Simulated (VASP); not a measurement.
# BaSn (Cmcm) in VASP: single point with PBEsol

Aim: the single point of BaSn with PBEsol.

Everything below comes from runs of VASP 6.6.1. Logs are shortened: lines on timing, memory, paths and dates and some standing lists are left out, and cuts for length are marked.

## (1) The cell of the first run

The structure is orthorhombic, space group Cmcm (No. 63). The conventional cell has a = 5.254 Å, b = 12.513 Å, c = 4.638 Å, α = 90.00°, β = 90.00°, γ = 90.00°. Within 4.7 Å of Ba (site symmetry m2m) lie 7 Sn at 3.59 to 3.70 Å and 8 Ba at 4.11 to 4.64 Å. Within 3.9 Å of Sn (site symmetry m2m) lie 2 Sn at 2.95 Å and 7 Ba at 3.59 to 3.70 Å.

## (2) Single point, PBEsol

INCAR

```
PREC = Accurate
ENCUT = 520
EDIFF = 1E-6
ISMEAR = -1
SIGMA = 0.05
LREAL = F
LASPH = T
NELM = 60
ALGO = Normal
ISIF = 2
LWAVE = F
LCHARG = T
GGA = PS
LELF = T
LVHAR = T
NBANDS = 32
```

KPOINTS

```
regular mesh
0
Gamma
  7 7 7
```

POSCAR

```
BaSn
1.0
    2.6268664081     -6.2566574743      0.0000000000
    2.6268664081      6.2566574743      0.0000000000
    0.0000000000      0.0000000000      4.6379246009
Ba Sn
2 2
Direct
    0.1358071779      0.8641928221      0.7500000000
    0.8641928221      0.1358071779      0.2500000000
    0.4270960636      0.5729039364      0.7500000000
    0.5729039364      0.4270960636      0.2500000000
```

Potentials or basis: VASP PAW PBE potentials, release 64 (Ba_sv, Sn_d).

The run is started by

```bash
$ cat potpaw_PBE.64/Ba_sv/POTCAR potpaw_PBE.64/Sn_d/POTCAR > POTCAR
$ mpirun -np 1 vasp_std > vasp.out
```

OUTCAR:

```text
PREC = Accurate
   ENCUT = 520
   EDIFF = 1E-6
   ISMEAR = -1
   LREAL = F
   LASPH = T
   NELM = 60
   ISIF = 2
   GGA = PS

 ion  position               nearest neighbor table
   1  0.136  0.864  0.750-   4 3.59   4 3.59   4 3.59   4 3.59   3 3.64   3 3.70   3 3.70   2 4.11
                             2 4.11   2 4.52   2 4.52   2 4.52   2 4.52
   2  0.864  0.136  0.250-   3 3.59   3 3.59   3 3.59   3 3.59   4 3.64   4 3.70   4 3.70   1 4.11
                             1 4.11   1 4.52   1 4.52   1 4.52   1 4.52
   3  0.427  0.573  0.750-   4 2.95   4 2.95   2 3.59   2 3.59   2 3.59   2 3.59   1 3.64   1 3.70
                             1 3.70
   4  0.573  0.427  0.250-   3 2.95   3 2.95   1 3.59   1 3.59   1 3.59   1 3.59   2 3.64   2 3.70
                             2 3.70

  LATTYP: Found a base centered orthorhombic cell.
 ALAT       =     5.2537328162
 B/A-ratio  =     2.3817950753
 C/A-ratio  =     0.8827865373

  Lattice vectors:

 A1 = (   2.6268664081,  -6.2566574743,   0.0000000000)
 A2 = (   2.6268664081,   6.2566574743,   0.0000000000)
 A3 = (   0.0000000000,   0.0000000000,   4.6379246009)

Analysis of symmetry for initial positions (statically):
=====================================================================
 Subroutine PRICEL returns:
 Original cell was already a primitive cell.

 Routine SETGRP: Setting up the symmetry group for a
 base centered orthorhombic supercell.

 Subroutine GETGRP returns: Found  8 space group operations
 (whereof  4 operations were pure point group operations)
 out of a pool of  8 trial point group operations.

The static configuration has the point symmetry C_2h.
 The point group associated with its full space group is D_2h.

Analysis of symmetry for dynamics (positions and initial velocities):
=====================================================================
 Subroutine PRICEL returns:
 Original cell was already a primitive cell.

 Routine SETGRP: Setting up the symmetry group for a
 base centered orthorhombic supercell.

 Subroutine GETGRP returns: Found  8 space group operations
 (whereof  4 operations were pure point group operations)
 out of a pool of  8 trial point group operations.

The dynamic configuration has the point symmetry C_2h.
 The point group associated with its full space group is D_2h.

 Subroutine INISYM returns: Found  8 space group operations
 (whereof  4 operations are pure point group operations),
 and found     1 'primitive' translations

----------------------------------------------------------------------------------------

                                     Primitive cell

  volume of cell :     152.4523

  direct lattice vectors                    reciprocal lattice vectors
     2.626866408 -6.256657474  0.000000000     0.190340856 -0.079914875  0.000000000
     2.626866408  6.256657474  0.000000000     0.190340856  0.079914875  0.000000000
     0.000000000  0.000000000  4.637924601     0.000000000  0.000000000  0.215613682

  length of vectors
     6.785734292  6.785734292  4.637924601     0.206436500  0.206436500  0.215613682

  position of ions in fractional coordinates (direct lattice)
     0.135807178  0.864192822  0.750000000
     0.864192822  0.135807178  0.250000000
     0.427096064  0.572903936  0.750000000
     0.572903936  0.427096064  0.250000000

  ion indices of the primitive-cell ions
   primitive index   ion index
                 1           1
                 2           2
                 3           3
                 4           4

----------------------------------------------------------------------------------------

 KPOINTS: regular mesh

Automatic generation of k-mesh.
 Grid dimensions read from file:
 generate k-points for:    7    7    7

 Generating k-lattice:

  Cartesian coordinates                     Fractional coordinates (reciprocal lattice)
     0.027191551 -0.011416411  0.000000000     0.142857143 -0.000000000  0.000000000
     0.027191551  0.011416411  0.000000000    -0.000000000  0.142857143  0.000000000
     0.000000000  0.000000000  0.030801955     0.000000000  0.000000000  0.142857143

  Length of vectors
     0.029490929  0.029490929  0.030801955

  Shift w.r.t. Gamma in fractional coordinates (k-lattice)
     0.000000000  0.000000000  0.000000000

 Subroutine IBZKPT returns following result:
 ===========================================

 Found     64 irreducible k-points:

 Following reciprocal coordinates:
            Coordinates               Weight
  0.000000  0.000000  0.000000      1.000000
  0.142857 -0.000000  0.000000      4.000000
  0.285714  0.000000  0.000000      4.000000
  0.428571  0.000000  0.000000      4.000000
  0.142857  0.142857  0.000000      2.000000
  0.285714  0.142857  0.000000      4.000000
[... 16 lines left out ...]
  0.428571  0.142857  0.142857      8.000000
 -0.428571  0.142857  0.142857      8.000000
 [... further k-points ...]
   k-points           NKPTS =     64   k-points in BZ     NKDIM =     64   number of bands    NBANDS=     32
   number of dos      NEDOS =    301   number of ions     NIONS =      4
   total plane-waves  NPLWV =  90000
   dimension x,y,z NGX =    50 NGY =   50 NGZ =   36
   dimension x,y,z NGXF=   100 NGYF=  100 NGZF=   72
   ions per type =               2   2
   NGX,Y,Z   is equivalent  to a cutoff of  12.25, 12.25, 12.90 a.u.
   NGXF,Y,Z  is equivalent  to a cutoff of  24.50, 24.50, 25.81 a.u.
 SYSTEM =  unknown system
   PREC   = accura    normal or accurate (medium, high low for compatibility)
   ISTART =      0    job   : 0-new  1-cont  2-samecut
   ICHARG =      2    charge: 1-file 2-atom 10-const
   ISPIN  =      1    spin polarized calculation?
   LNONCOLLINEAR =      F non collinear calculations
   LSORBIT =      F    spin-orbit coupling
   LASPH  =      T    aspherical Exc in radial PAW
   ENCUT  =  520.0 eV  38.22 Ry    6.18 a.u.  12.62 12.62  8.62*2*pi/ulx,y,z
   NELM   =     60;   NELMIN=  2; NELMDL= -5     # of ELM steps
   EDIFF  = 0.1E-05   stopping-criterion for ELM
   LREAL  =      F    real-space projection
   EDIFFG = 0.1E-04   stopping-criterion for IOM
   NSW    =      0    number of steps for IOM
   IBRION =     -1    ionic relax: 0-MD 1-quasi-New 2-CG
   NFREE  =      0    steps in history (QN), initial steepest desc. (CG)
   ISIF   =      2    stress and relaxation
   ISYM   =      2    0-nonsym 1-usesym 2-fastsym
   POTIM  = 0.5000    time-step for ionic-motion
   TEBEG  =    0.0;   TEEND  =   0.0 temperature during run
   PSTRESS=    0.0 pullay stress
   NELECT =      48.0000    total number of electrons
   NUPDOWN=      -1.0000    fix difference up-down
   EMIN   =  10.00;   EMAX   =-10.00  energy-range for DOS
   EFERMI =   0.00;   METHOD = LEGACY
   ISMEAR =    -1;   SIGMA  =   0.05  broadening in eV -4-tet -1-fermi 0-gaus
   EFERMI_NEDOS =   21; number of points for ismear=-14 and -15
   IALGO  =     38    algorithm
   IMIX   =      4    mixing-type and parameters
     AMIX     =   0.40;   BMIX     =  1.00
     AMIX_MAG =   1.60;   BMIX_MAG =  1.00
  volume/ion in A,a.u.               =      38.11       257.20
  Fermi-wavevector in a.u.,A,eV,Ry     =   1.113723  2.104631 16.876383  1.240379
  Thomas-Fermi vector in A             =   2.250311
   LORBIT       =      0    0 simple, 1 ext, 2 COOP (PROOUT), +10 PAW based schemes
   GGA     = PS    functional components
   LHFCALC =     F    Hartree Fock is set to
   AEXX    =    0.0000 exact exchange contribution
   IVDW    =     0    specifies the selected vdW correction
   LEPSILON=     F    determine dielectric tensor
   LRPA    =     F    only Hartree local field effects (RPA)
 non-spin polarized calculation
  energy-cutoff  :      520.00
  volume of cell :      152.45
 maximum number of plane-waves:      4140
   NGX = 25   NGY = 25   NGZ = 17

 number of electron      47.9999990 magnetization

 Free energy of the ion-electron system (eV)
  ---------------------------------------------------
  ext. energy  EPLUGINS =         0.00000000
  ---------------------------------------------------
  free energy    TOTEN  =       -15.72979669 eV

  energy without entropy =      -15.71855374  energy(sigma->0) =      -15.72417522

 E-fermi :   4.2125     XC(G=0):  -9.0133

 val. band max:        4.1966859197   @ k =   0.1429  -0.0000   0.4286
 cond. band min:       4.2155754208   @ k =   0.0000   0.0000   0.2857
 fundamental gap:      0.0188895011
 Fermi energy:         4.2124916923

 k-point     1 :       0.0000    0.0000    0.0000
  band No.  band energies     occupation
      1     -24.0311      2.00000
      2     -23.9665      2.00000
      3     -16.8610      2.00000
      4     -16.7582      2.00000
      5     -16.6885      2.00000
      6     -16.6853      2.00000
[... 24 lines left out ...]
     31       7.2134      0.00000
     32       7.5129      0.00000

 k-point     2 :       0.1429   -0.0000    0.0000
  band No.  band energies     occupation
      1     -24.0286      2.00000
      2     -23.9681      2.00000
      3     -16.8609      2.00000
      4     -16.7587      2.00000
      5     -16.6883      2.00000
      6     -16.6857      2.00000
[... 24 lines left out ...]
     31       7.5747      0.00000
     32       7.7373      0.00000

 k-point     3 :       0.2857    0.0000    0.0000
  band No.  band energies     occupation
      1     -24.0225      2.00000
      2     -23.9722      2.00000
      3     -16.8608      2.00000
      4     -16.7600      2.00000
      5     -16.6878      2.00000
      6     -16.6866      2.00000
[... 24 lines left out ...]
     31       7.6787      0.00000
     32       8.3554      0.00000

 k-point     4 :       0.4286    0.0000    0.0000
  band No.  band energies     occupation
      1     -24.0167      2.00000
      2     -23.9764      2.00000
      3     -16.8607      2.00000
      4     -16.7610      2.00000
      5     -16.6874      2.00000
      6     -16.6874      2.00000
[... 654 lines left out ...]
     31       7.5554      0.00000
     32       8.5255      0.00000

 k-point    23 :       0.4286    0.1429    0.1429
  band No.  band energies     occupation
      1     -24.0109      2.00000
      2     -23.9790      2.00000
      3     -16.8566      2.00000
      4     -16.7470      2.00000
      5     -16.6979      2.00000
      6     -16.6857      2.00000
[... 24 lines left out ...]
     31       7.5778      0.00000
     32       8.1946      0.00000

 k-point    24 :      -0.4286    0.1429    0.1429
  band No.  band energies     occupation
      1     -24.0131      2.00000
      2     -23.9783      2.00000
      3     -16.8565      2.00000
      4     -16.7465      2.00000
      5     -16.6982      2.00000
      6     -16.6856      2.00000
[... 24 lines left out ...]
     31       7.3304      0.00000
     32       8.2643      0.00000

 [... further k-points ...]

------------------------ aborting loop because EDIFF is reached ----------------------------------------

  FORCE on cell =-STRESS in cart. coord.  units (eV):
  Direction    XX          YY          ZZ          XY          YZ          ZX
  --------------------------------------------------------------------------------------
  -------------------------------------------------------------------------------------
  Total        0.2698321      0.2488651      0.1886854      0.0000000     -0.0000000      0.0000000
  in kB        2.8357642      2.6154145      1.9829638      0.0000000     -0.0000000      0.0000000
  external PRESSURE =       2.4780475 kB  Pullay stress =       0.0000000 kB

 VOLUME and BASIS-vectors are now :
 -----------------------------------------------------------------------------
  energy-cutoff  :      520.00
  volume of cell :      152.45
      direct lattice vectors                 reciprocal lattice vectors
     2.626866408 -6.256657474  0.000000000     0.190340856 -0.079914875  0.000000000
     2.626866408  6.256657474  0.000000000     0.190340856  0.079914875  0.000000000
     0.000000000  0.000000000  4.637924601     0.000000000  0.000000000  0.215613682

 POSITION                                       TOTAL-FORCE (eV/Angst)
 -----------------------------------------------------------------------------------
      2.62687      4.55726      3.47844         0.000000     -0.030942      0.000000
      2.62687     -4.55726      1.15948         0.000000      0.030942      0.000000
      2.62687      0.91227      3.47844         0.000000     -0.001929     -0.000000
      2.62687     -0.91227      1.15948         0.000000      0.001929      0.000000
 -----------------------------------------------------------------------------------
    total drift:                                0.000000     -0.000000     -0.000000

  FREE ENERGIE OF THE ION-ELECTRON SYSTEM (eV)
  ---------------------------------------------------
  free  energy   TOTEN  =       -15.7297966921 eV

  energy  without entropy=      -15.7185537402  energy(sigma->0) =      -15.72417522
```

Wall time 8.8 min (1 thread of AMD EPYC 7R43 (Zen 3), shared host); peak memory 0.42 GiB.

What came out:

* Free energy: -15.7298 eV
* Pressure: 0.2 GPa
* Largest force: 0.031 eV/Å
* Band gap on the k mesh: zero (bands 24 and 25 overlap by 0.44 eV)

Forces on the atoms (eV/Å):
```
Ba   0.000 -0.031  0.000
Ba   0.000  0.031  0.000
Sn   0.000 -0.002  0.000
Sn   0.000  0.002  0.000
```

Levels at points of the mesh, in eV from the Fermi level:
| k point | band 22 | band 23 | band 24 | band 25 | band 26 | band 27 |
| --- | --- | --- | --- | --- | --- | --- |
| (0.00, 0.00, 0.00) | -1.40 | -1.07 | -0.34 | 0.86 | 1.15 | 1.84 |

Caveat: the PAW data sets were made with another functional, which shifts forces and pressure a little; spin-orbit coupling is left out, which moves the levels of the heavy elements.
